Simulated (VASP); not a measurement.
A run of VASP 6.6.1 is set up as follows.

INCAR

```
ALGO     = Fast           # electronic algorithm
EDIFF    = 1E-6           # SCF threshold, eV
ENCUT    = 520            # plane-wave cutoff, eV
GGA      = PE             # functional
ISIF     = 2              # what is computed and relaxed
ISMEAR   = 1              # smearing method
LASPH    = T              # aspherical terms in the spheres
LCHARG   = T              # write CHGCAR
LELF     = T              # ELF
LREAL    = Auto         
LVHAR    = T            
LWAVE    = F              # write WAVECAR
NBANDS   = 88             # bands
NELM     = 60             # most SCF steps
PREC     = Accurate       # precision mode
SIGMA    = 0.15           # smearing width, eV
```

Contents of KPOINTS:

```
k-points
0
Gamma
  2 2 2
```

Contents of POSCAR:

```
Hf7Pt8
1.0
    6.4468980000      0.0000000000      0.0000000000
    0.0000000000      6.4468980000      0.0000000000
    0.0000000000      0.0000000000      6.4468980000
Hf Pt
7 8
Direct
   -0.0000905862     -0.0008497110      0.0004609969
   -0.0004783696     -0.0000491709      0.5005548405
   -0.0000677845      0.4998389923      0.4997192448
    0.4999733205     -0.0000735237     -0.0000986521
    0.5000113233     -0.0000083761      0.5005886552
    0.4993831142      0.4998718764      0.0004820923
    0.4999664955      0.4993575205      0.5005484808
    0.2411764542      0.2586609870      0.2410404197
    0.2401219936      0.2586724654      0.7592699621
    0.2412642483      0.7416787112      0.2423508174
    0.2411300753      0.7405141201      0.7593078097
    0.7591371850      0.2584829169      0.2413190033
    0.7593456574      0.2597501930      0.7603369869
    0.7581337567      0.7407004113      0.2412205064
    0.7591948872      0.7405774064      0.7590895652
```

Potentials or basis: VASP PAW PBE potentials, release 64 (Hf_pv, Pt).

Command:

```console
$ cat potpaw_PBE.64/Hf_pv/POTCAR potpaw_PBE.64/Pt/POTCAR > POTCAR
$ mpirun -np 1 vasp_std > vasp.out
```

Q: Predict the band gap on the k mesh.

A: None (metal or under the smearing width).

Q: Predict the pressure.

A: 9.7 GPa.

Forces in eV/Å, atoms in the order of the input:
```
Hf   0.000  0.004  0.000
Hf   0.003 -0.002 -0.002
Hf   0.000  0.002  0.004
Hf   0.000 -0.001  0.005
Hf  -0.002 -0.003 -0.003
Hf   0.004  0.001  0.000
Hf   0.000  0.004 -0.002
Pt   0.002 -0.003  0.004
Pt   0.000 -0.004 -0.002
Pt  -0.003 -0.004 -0.003
Pt   0.007  0.005 -0.004
Pt   0.000  0.003  0.000
Pt  -0.007 -0.005  0.000
Pt  -0.001  0.000  0.003
Pt  -0.003  0.004 -0.001
```

Caveat: the k mesh is coarse (spacing up to 0.49 Å⁻¹), so the values aren't converged. The run has no spin-orbit coupling, so splittings on Hf, Pt are missing.

Cost: the PBE single point behind this (15 atoms in its input) took 6.7 min of wall time on one MPI rank of Intel Xeon Platinum 8488C (Sapphire Rapids). The host was shared, so the time is rough.
